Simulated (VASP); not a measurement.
# TaRu (Cmm2) in VASP: a series of runs

TaRu is run at these levels: PBEsol; tasks: single point.

Everything below comes from runs of VASP 6.6.1. Logs are shortened: lines on timing, memory, paths and dates and some standing lists are left out, and cuts for length are marked.

**1. The cell of the first run**

It takes space group Cmm2 (No. 35, orthorhombic). Conventional cell: a = 3.308 Å, b = 4.683 Å, c = 4.162 Å, α = 90.00°, β = 90.00°, γ = 90.00°. Ta (site symmetry mm2) has 4 Ru at 2.22 to 2.77 Å and 4 Ta at 2.87 Å within 2.9 Å. Ru (site symmetry mm2) has 4 Ta at 2.22 to 2.77 Å and 4 Ru at 2.87 Å within 2.9 Å.

**2. Single point, PBEsol (atom 1 (Ta) moved by (+0.000, -0.600) A along [1 1 0] and z)**

The input, INCAR:

```
ALGO = Normal
EDIFF = 1E-6
ENCUT = 500
GGA = PS
GGA_COMPAT = F
ISIF = 2
ISMEAR = 0
LASPH = T
LCHARG = T
LELF = T
LREAL = F
LVHAR = T
LWAVE = F
NBANDS = 20
NELM = 120
PREC = Accurate
SIGMA = 0.15
```

The input, KPOINTS:

```
k-points
0
Gamma
  18 18 12
```

The input, POSCAR:

```
TaRu
1.0
    1.6541220000     -2.3416130000      0.0000000000
    1.6541220000      2.3416130000      0.0000000000
    0.0000000000      0.0000000000      4.1624230000
Ta Ru
1 1
Direct
    0.5000000000      0.5000000000      0.3558531894
    0.0000000000      0.0000000000      0.0000000000
```

Potentials or basis: VASP PAW PBE potentials, release 64 (Ta_pv, Ru_pv).

Launch:

```sh
> cat potpaw_PBE.64/Ta_pv/POTCAR potpaw_PBE.64/Ru_pv/POTCAR > POTCAR
> mpirun -np 1 vasp_std > vasp.out
```

OUTCAR:

```text
EDIFF = 1E-6
   ENCUT = 500
   GGA = PS
   ISIF = 2
   ISMEAR = 0
   LASPH = T
   LREAL = F
   NELM = 120
   PREC = Accurate

 ion  position               nearest neighbor table
   1  0.500  0.500  0.356-   2 2.22   2 2.22   2 2.77   2 2.77   2 3.15   2 3.15
   2  0.000  0.000  0.000-   1 2.22   1 2.22   1 2.77   1 2.77   1 3.15   1 3.15

  LATTYP: Found a base centered orthorhombic cell.
 ALAT       =     3.3082440000
 B/A-ratio  =     1.4156229105
 C/A-ratio  =     1.2581970979

  Lattice vectors:

 A1 = (   1.6541220000,  -2.3416130000,   0.0000000000)
 A2 = (   1.6541220000,   2.3416130000,   0.0000000000)
 A3 = (   0.0000000000,   0.0000000000,   4.1624230000)

Analysis of symmetry for initial positions (statically):
=====================================================================
 Subroutine PRICEL returns:
 Original cell was already a primitive cell.

 Routine SETGRP: Setting up the symmetry group for a
 base centered orthorhombic supercell.

 Subroutine GETGRP returns: Found  4 space group operations
 (whereof  4 operations were pure point group operations)
 out of a pool of  8 trial point group operations.

The static configuration has the point symmetry C_2v.

Analysis of symmetry for dynamics (positions and initial velocities):
=====================================================================
 Subroutine PRICEL returns:
 Original cell was already a primitive cell.

 Routine SETGRP: Setting up the symmetry group for a
 base centered orthorhombic supercell.

 Subroutine GETGRP returns: Found  4 space group operations
 (whereof  4 operations were pure point group operations)
 out of a pool of  8 trial point group operations.

The dynamic configuration has the point symmetry C_2v.

 Subroutine INISYM returns: Found  4 space group operations
 (whereof  4 operations are pure point group operations),
 and found     1 'primitive' translations

----------------------------------------------------------------------------------------

                                     Primitive cell

  volume of cell :      32.2447

  direct lattice vectors                    reciprocal lattice vectors
     1.654122000 -2.341613000  0.000000000     0.302275165 -0.213528025  0.000000000
     1.654122000  2.341613000  0.000000000     0.302275165  0.213528025  0.000000000
     0.000000000  0.000000000  4.162423000     0.000000000  0.000000000  0.240244684

  length of vectors
     2.866927106  2.866927106  4.162423000     0.370087142  0.370087142  0.240244684

  position of ions in fractional coordinates (direct lattice)
     0.500000000  0.500000000  0.355853189
     0.000000000  0.000000000  0.000000000

  ion indices of the primitive-cell ions
   primitive index   ion index
                 1           1
                 2           2

----------------------------------------------------------------------------------------

 KPOINTS: k-points

Automatic generation of k-mesh.
 Grid dimensions read from file:
 generate k-points for:   18   18   12

 Generating k-lattice:

  Cartesian coordinates                     Fractional coordinates (reciprocal lattice)
     0.016793065 -0.011862668  0.000000000     0.055555556  0.000000000  0.000000000
     0.016793065  0.011862668  0.000000000     0.000000000  0.055555556  0.000000000
     0.000000000  0.000000000  0.020020390     0.000000000  0.000000000  0.083333333

  Length of vectors
     0.020560397  0.020560397  0.020020390

  Shift w.r.t. Gamma in fractional coordinates (k-lattice)
     0.000000000  0.000000000  0.000000000

 Subroutine IBZKPT returns following result:
 ===========================================

 Found    637 irreducible k-points:

 Following reciprocal coordinates:
            Coordinates               Weight
  0.000000  0.000000  0.000000      1.000000
  0.055556 -0.000000  0.000000      4.000000
  0.111111 -0.000000  0.000000      4.000000
  0.166667 -0.000000  0.000000      4.000000
  0.222222  0.000000  0.000000      4.000000
  0.277778 -0.000000  0.000000      4.000000
[... 16 lines left out ...]
 -0.277778  0.055556  0.000000      4.000000
 -0.222222  0.055556  0.000000      4.000000
 [... further k-points ...]
   k-points           NKPTS =    637   k-points in BZ     NKDIM =    637   number of bands    NBANDS=     20
   number of dos      NEDOS =    301   number of ions     NIONS =      2
   total plane-waves  NPLWV =  17280
   dimension x,y,z NGX =    24 NGY =   24 NGZ =   30
   dimension x,y,z NGXF=    48 NGYF=   48 NGZF=   60
   ions per type =               1   1
   NGX,Y,Z   is equivalent  to a cutoff of  13.92, 13.92, 11.98 a.u.
   NGXF,Y,Z  is equivalent  to a cutoff of  27.83, 27.83, 23.96 a.u.
 SYSTEM =  unknown system
   PREC   = accura    normal or accurate (medium, high low for compatibility)
   ISTART =      0    job   : 0-new  1-cont  2-samecut
   ICHARG =      2    charge: 1-file 2-atom 10-const
   ISPIN  =      1    spin polarized calculation?
   LNONCOLLINEAR =      F non collinear calculations
   LSORBIT =      F    spin-orbit coupling
   LASPH  =      T    aspherical Exc in radial PAW
   ENCUT  =  500.0 eV  36.75 Ry    6.06 a.u.   5.23  5.23  7.59*2*pi/ulx,y,z
   NELM   =    120;   NELMIN=  2; NELMDL= -5     # of ELM steps
   EDIFF  = 0.1E-05   stopping-criterion for ELM
   LREAL  =      F    real-space projection
   EDIFFG = 0.1E-04   stopping-criterion for IOM
   NSW    =      0    number of steps for IOM
   IBRION =     -1    ionic relax: 0-MD 1-quasi-New 2-CG
   NFREE  =      0    steps in history (QN), initial steepest desc. (CG)
   ISIF   =      2    stress and relaxation
   ISYM   =      2    0-nonsym 1-usesym 2-fastsym
   POTIM  = 0.5000    time-step for ionic-motion
   TEBEG  =    0.0;   TEEND  =   0.0 temperature during run
   PSTRESS=    0.0 pullay stress
   NELECT =      25.0000    total number of electrons
   NUPDOWN=      -1.0000    fix difference up-down
   EMIN   =  10.00;   EMAX   =-10.00  energy-range for DOS
   EFERMI =   0.00;   METHOD = LEGACY
   ISMEAR =     0;   SIGMA  =   0.15  broadening in eV -4-tet -1-fermi 0-gaus
   EFERMI_NEDOS =   21; number of points for ismear=-14 and -15
   IALGO  =     38    algorithm
   IMIX   =      4    mixing-type and parameters
     AMIX     =   0.40;   BMIX     =  1.00
     AMIX_MAG =   1.60;   BMIX_MAG =  1.00
  volume/ion in A,a.u.               =      16.12       108.80
  Fermi-wavevector in a.u.,A,eV,Ry     =   1.503956  2.842065 30.774807  2.261884
  Thomas-Fermi vector in A             =   2.614999
   LORBIT       =      0    0 simple, 1 ext, 2 COOP (PROOUT), +10 PAW based schemes
   GGA     = PS    functional components
   LHFCALC =     F    Hartree Fock is set to
   AEXX    =    0.0000 exact exchange contribution
   IVDW    =     0    specifies the selected vdW correction
   LEPSILON=     F    determine dielectric tensor
   LRPA    =     F    only Hartree local field effects (RPA)
 non-spin polarized calculation
 Gauss-broadening in eV      SIGMA  =   0.15
  energy-cutoff  :      500.00
  volume of cell :       32.24
 maximum number of plane-waves:       832
 NGX is ok and might be reduce to    24
   NGX = 11   NGY = 11   NGZ = 15

 number of electron      24.9999998 magnetization

 Free energy of the ion-electron system (eV)
  ---------------------------------------------------
  ext. energy  EPLUGINS =         0.00000000
  ---------------------------------------------------
  free energy    TOTEN  =       -20.96723551 eV

  energy without entropy =      -20.94771204  energy(sigma->0) =      -20.95747377

 E-fermi :   8.7638     XC(G=0): -13.0681

 val. band max:        8.7632746066   @ k =   0.3333   0.3333   0.1667
 cond. band min:       8.7640310014   @ k =   0.4444   0.1667   0.1667
 fundamental gap:      0.0007563947
 Fermi energy:         8.7638335468

 k-point     1 :       0.0000    0.0000    0.0000
  band No.  band energies     occupation
      1     -34.2842      2.00000
      2     -34.2334      2.00000
      3     -33.8244      2.00000
      4     -25.8075      2.00000
      5     -25.4579      2.00000
      6     -25.2544      2.00000
[... 12 lines left out ...]
     19      18.5826      0.00000
     20      19.7124      0.00000

 k-point     2 :       0.0556   -0.0000    0.0000
  band No.  band energies     occupation
      1     -34.2857      2.00000
      2     -34.2373      2.00000
      3     -33.8303      2.00000
      4     -25.8030      2.00000
      5     -25.4695      2.00000
      6     -25.2697      2.00000
[... 12 lines left out ...]
     19      18.5856      0.00000
     20      19.7123      0.00000

 k-point     3 :       0.1111   -0.0000    0.0000
  band No.  band energies     occupation
      1     -34.2903      2.00000
      2     -34.2489      2.00000
      3     -33.8465      2.00000
      4     -25.7905      2.00000
      5     -25.5117      2.00000
      6     -25.3043      2.00000
[... 12 lines left out ...]
     19      18.5733      0.00000
     20      19.7125      0.00000

 k-point     4 :       0.1667   -0.0000    0.0000
  band No.  band energies     occupation
      1     -34.2993      2.00000
      2     -34.2668      2.00000
      3     -33.8689      2.00000
      4     -25.7718      2.00000
      5     -25.5959      2.00000
      6     -25.3354      2.00000
[... 12 lines left out ...]
     19      18.4151      0.00000
     20      19.7129      0.00000

 k-point     5 :       0.2222    0.0000    0.0000
  band No.  band energies     occupation
      1     -34.3175      2.00000
      2     -34.2850      2.00000
      3     -33.8926      2.00000
      4     -25.7538      2.00000
      5     -25.7105      2.00000
      6     -25.3546      2.00000
[... 12 lines left out ...]
     19      17.8964      0.00000
     20      19.7161      0.00000

 k-point     6 :       0.2778   -0.0000    0.0000
  band No.  band energies     occupation
      1     -34.3480      2.00000
      2     -34.2970      2.00000
      3     -33.9137      2.00000
      4     -25.8519      2.00000
      5     -25.7213      2.00000
      6     -25.3659      2.00000
[... 12 lines left out ...]
     19      17.7592      0.00000
     20      19.4503      0.00000

 k-point     7 :       0.3333    0.0000    0.0000
  band No.  band energies     occupation
      1     -34.3829      2.00000
      2     -34.3052      2.00000
      3     -33.9300      2.00000
      4     -25.9761      2.00000
      5     -25.7001      2.00000
      6     -25.3729      2.00000
[... 12 lines left out ...]
     19      17.9691      0.00000
     20      19.0811      0.00000
[... 277 lines left out ...]
 k-point    20 :      -0.4444    0.0556    0.0000
  band No.  band energies     occupation
      1     -34.4320      2.00000
      2     -34.3069      2.00000
      3     -33.9572      2.00000
      4     -26.1353      2.00000
      5     -25.6758      2.00000
      6     -25.3979      2.00000
[... 12 lines left out ...]
     19      17.8050      0.00000
     20      18.3581      0.00000

 k-point    21 :      -0.3889    0.0556    0.0000
  band No.  band energies     occupation
      1     -34.4091      2.00000
      2     -34.3001      2.00000
      3     -33.9507      2.00000
      4     -26.0667      2.00000
      5     -25.6906      2.00000
      6     -25.3928      2.00000
[... 12 lines left out ...]
     19      17.9817      0.00000
     20      18.7996      0.00000

 k-point    22 :      -0.3333    0.0556    0.0000
  band No.  band energies     occupation
      1     -34.3764      2.00000
      2     -34.2924      2.00000
      3     -33.9396      2.00000
      4     -25.9629      2.00000
      5     -25.7104      2.00000
      6     -25.3872      2.00000
[... 12 lines left out ...]
     19      17.9451      0.00000
     20      19.2537      0.00000

 k-point    23 :      -0.2778    0.0556    0.0000
  band No.  band energies     occupation
      1     -34.3402      2.00000
      2     -34.2844      2.00000
      3     -33.9233      2.00000
      4     -25.8367      2.00000
      5     -25.7322      2.00000
      6     -25.3809      2.00000
[... 12 lines left out ...]
     19      17.7093      0.00000
     20      19.6428      0.00000

 k-point    24 :      -0.2222    0.0556    0.0000
  band No.  band energies     occupation
      1     -34.3077      2.00000
      2     -34.2758      2.00000
      3     -33.9019      2.00000
      4     -25.7620      2.00000
      5     -25.6959      2.00000
      6     -25.3723      2.00000
[... 12 lines left out ...]
     19      18.2200      0.00000
     20      19.9400      0.00000

 [... further k-points ...]

------------------------ aborting loop because EDIFF is reached ----------------------------------------

  FORCE on cell =-STRESS in cart. coord.  units (eV):
  Direction    XX          YY          ZZ          XY          YZ          ZX
  --------------------------------------------------------------------------------------
  -------------------------------------------------------------------------------------
  Total       12.3182071      4.1469361      7.7073817      0.0000000      0.0000000      0.0000000
  in kB      612.0673535    206.0530533    382.9645579      0.0000000      0.0000000      0.0000000
  external PRESSURE =     400.3616549 kB  Pullay stress =       0.0000000 kB

 VOLUME and BASIS-vectors are now :
 -----------------------------------------------------------------------------
  energy-cutoff  :      500.00
  volume of cell :       32.24
      direct lattice vectors                 reciprocal lattice vectors
     1.654122000 -2.341613000  0.000000000     0.302275165 -0.213528025  0.000000000
     1.654122000  2.341613000  0.000000000     0.302275165  0.213528025  0.000000000
     0.000000000  0.000000000  4.162423000     0.000000000  0.000000000  0.240244684

 POSITION                                       TOTAL-FORCE (eV/Angst)
 -----------------------------------------------------------------------------------
      1.65412      0.00000      1.48121        -0.000000      0.000000      7.969246
      0.00000      0.00000      0.00000         0.000000      0.000000     -7.969246
 -----------------------------------------------------------------------------------
    total drift:                               -0.000000     -0.000000      0.000211

  FREE ENERGIE OF THE ION-ELECTRON SYSTEM (eV)
  ---------------------------------------------------
  free  energy   TOTEN  =       -20.9672355056 eV

  energy  without entropy=      -20.9477120437  energy(sigma->0) =      -20.95747377
```

It took 6.8 min on 1 thread of Oxide Virtual Turin-like, shared host; peak memory 0.43 GiB.

Results:

| Quantity | Value |
| --- | --- |
| Free energy | -20.9672 eV |
| Pressure | 40.0 GPa |
| Largest force | 7.969 eV/Å |
| Band gap on the k mesh | zero (an odd number of electrons rules out a gap without spin polarisation) |

Forces on the atoms (eV/Å):
```
Ta   0.000  0.000  7.969
Ru   0.000  0.000 -7.969
```

Stress tensor (GPa, compression positive):
```
61.21  0.00  0.00
 0.00 20.61  0.00
 0.00  0.00 38.30
```

Levels at points of the mesh, in eV from the Fermi level:
```csv
k point,band 10,band 11,band 12,band 13,band 14,band 15,band 16,band 17
"(0.00, 0.00, 0.00)",-3.31,-2.99,-0.96,0.20,0.66,3.00,3.19,6.05
"(0.50, 0.00, 0.00)",-3.44,-1.63,-1.45,0.05,0.07,2.91,4.07,4.21
"(0.50, 0.50, 0.00)",-4.51,0.28,0.47,1.14,1.78,3.74,5.32,6.40
"(0.00, 0.00, 0.50)",-3.50,-2.55,-1.73,-1.10,-0.36,2.64,2.79,4.03
"(0.50, 0.00, 0.50)",-3.12,-1.80,0.50,0.78,0.92,2.69,2.76,4.33
"(0.50, 0.50, 0.50)",-3.52,-2.69,-0.51,0.31,1.86,3.49,5.05,6.31
```

Caveat: the cell differs from its parent crystal (atom 1 (Ta) moved by (+0.000, -0.600) A along [1 1 0] and z); the stress differs along the axes, from 21 to 61 GPa; the PAW data sets were made with another functional, which shifts forces and pressure a little; spin-orbit coupling is left out, which moves the levels of the heavy elements.

**3. Single point, PBEsol (atom 1 (Ta) moved by (+0.000, -0.300) A along [1 1 0] and z)**

The input, INCAR:

```
SYSTEM = TaRu
PREC     = Accurate       ! precision mode
ENCUT    = 500            ! plane-wave cutoff, eV
EDIFF    = 1E-6           ! SCF threshold, eV
ISMEAR   = 0              ! smearing method
SIGMA    = 0.15           ! smearing width, eV
LREAL    = .FALSE.        ! projectors in reciprocal space
LASPH    = .TRUE.         ! aspherical terms in the spheres
NELM     = 120            ! most SCF steps
ALGO     = Normal         ! electronic algorithm
ISIF     = 2              ! what is computed and relaxed
LWAVE    = .FALSE.        ! write WAVECAR
LCHARG   = .TRUE.         ! write CHGCAR
GGA      = PS             ! functional
LELF     = .TRUE.         ! ELF
LVHAR    = .TRUE.       
NBANDS   = 20             ! bands
GGA_COMPAT= .FALSE.
```

The input, KPOINTS:

```
regular mesh
0
G
  18 18 12
  0 0 0
```

POSCAR, as its differences from that of step 2:

```diff
@@ -8,3 +8,3 @@
 Direct
-    0.5000000000      0.5000000000      0.3558531894
+    0.5000000000      0.5000000000      0.4279265947
     0.0000000000      0.0000000000      0.0000000000
```

Potentials or basis: VASP PAW PBE potentials, release 64 (Ta_pv, Ru_pv).

Launch:

```sh
> cat potpaw_PBE.64/Ta_pv/POTCAR potpaw_PBE.64/Ru_pv/POTCAR > POTCAR
> mpirun -np 1 vasp_std > vasp.out
```

It took 7.7 min on 1 thread of Oxide Virtual Turin-like, shared host; peak memory 0.43 GiB.

The run converged. Its results:

- Free energy: -22.5030 eV
- Pressure: 3.4 GPa
- Largest force: 2.889 eV/Å
- Band gap on the k mesh: zero (an odd number of electrons rules out a gap without spin polarisation)

Forces in eV/Å, atoms in the order of the input:
```
Ta   0.000  0.000  2.889
Ru   0.000  0.000 -2.889
```

Stress tensor (GPa, compression positive):
```
 9.20  0.00  0.00
 0.00 -1.53  0.00
 0.00  0.00  2.57
```

Levels at points of the mesh, in eV from the Fermi level:
```csv
k point,band 9,band 10,band 11,band 12,band 13,band 14,band 15,band 16,band 17,band 18
"(0.00, 0.00, 0.00)",-4.04,-2.90,-1.99,-0.51,-0.24,0.78,2.86,3.49,4.05,6.19
"(0.50, 0.00, 0.00)",-3.02,-2.81,-1.69,-1.61,-0.55,-0.13,2.98,3.45,3.89,7.82
"(0.50, 0.50, 0.00)",-5.15,-4.28,0.49,0.93,1.90,2.47,3.91,5.33,6.44,7.59
"(0.00, 0.00, 0.50)",-3.58,-2.72,-1.63,-1.08,-1.02,-0.67,1.38,2.66,3.02,3.05
"(0.50, 0.00, 0.50)",-3.39,-3.18,-0.64,0.54,0.96,1.05,2.41,3.26,4.03,5.97
"(0.50, 0.50, 0.50)",-3.94,-2.75,-2.71,-0.89,0.82,0.97,2.25,6.01,6.33,7.23
```

Caveat: the cell differs from its parent crystal (atom 1 (Ta) moved by (+0.000, -0.300) A along [1 1 0] and z); the stress differs along the axes, from -2 to 9 GPa; the PAW data sets were made with another functional, which shifts forces and pressure a little; spin-orbit coupling is left out, which moves the levels of the heavy elements.
